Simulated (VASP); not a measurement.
A run of VASP 6.6.1 is set up as follows.

INCAR

```
SYSTEM = LaS
PREC     = Accurate       ! precision mode
ENCUT    = 600            ! plane-wave cutoff, eV
EDIFF    = 1E-6           ! SCF threshold, eV
ISMEAR   = 1              ! smearing method
SIGMA    = 0.1            ! smearing width, eV
LREAL    = .False.        ! projectors in reciprocal space
LASPH    = .True.         ! aspherical terms in the spheres
NELM     = 80             ! most SCF steps
ALGO     = Normal         ! electronic algorithm
ISIF     = 3              ! what is computed and relaxed
LWAVE    = .False.        ! write WAVECAR
LCHARG   = .False.        ! write CHGCAR
GGA      = PS             ! functional
IBRION   = 2              ! ionic algorithm
NSW      = 90             ! ionic steps
EDIFFG   = -0.01          ! ionic threshold
```

File KPOINTS:

```
regular mesh
0
Gamma
  12 12 12
  0 0 0
```

Contents of POSCAR:

```
LaS
1.0
    0.0000000000      2.9270000000      2.9270000000
    2.9270000000      0.0000000000      2.9270000000
    2.9270000000      2.9270000000      0.0000000000
La S
1 1
Direct
    0.0000000000      0.0000000000      0.0000000000
    0.5000000000      0.5000000000      0.5000000000
```

Potentials or basis: VASP PAW PBE potentials, release 64 (La, S).

Command:

```bash
$ cat potpaw_PBE.64/La/POTCAR potpaw_PBE.64/S/POTCAR > POTCAR
$ mpirun -np 1 vasp_std > vasp.out
```

What does it give for the space group after relaxing (to 0.05 Å)?

Fm-3m (No. 225).

What does it give for the relaxed cell?

a = 4.104 Å, b = 4.104 Å, c = 4.104 Å, α = 60.00°, β = 60.00°, γ = 60.00°.

Final structure:
```
La S
1.0
     0.00000    2.90179    2.90179
     2.90179    0.00000    2.90179
     2.90179    2.90179    0.00000
La S
1 1
Direct
  0.00000 0.00000 0.00000
  0.50000 0.50000 0.50000
```

 The run has no spin-orbit coupling, so splittings on La are missing.

Timing: the PBEsol cell relaxation behind this (2 atoms in its input) took 2.4 min (wall time) on one MPI rank of Intel Xeon Platinum 8488C (Sapphire Rapids). The host was shared with other jobs, which can slow a run.
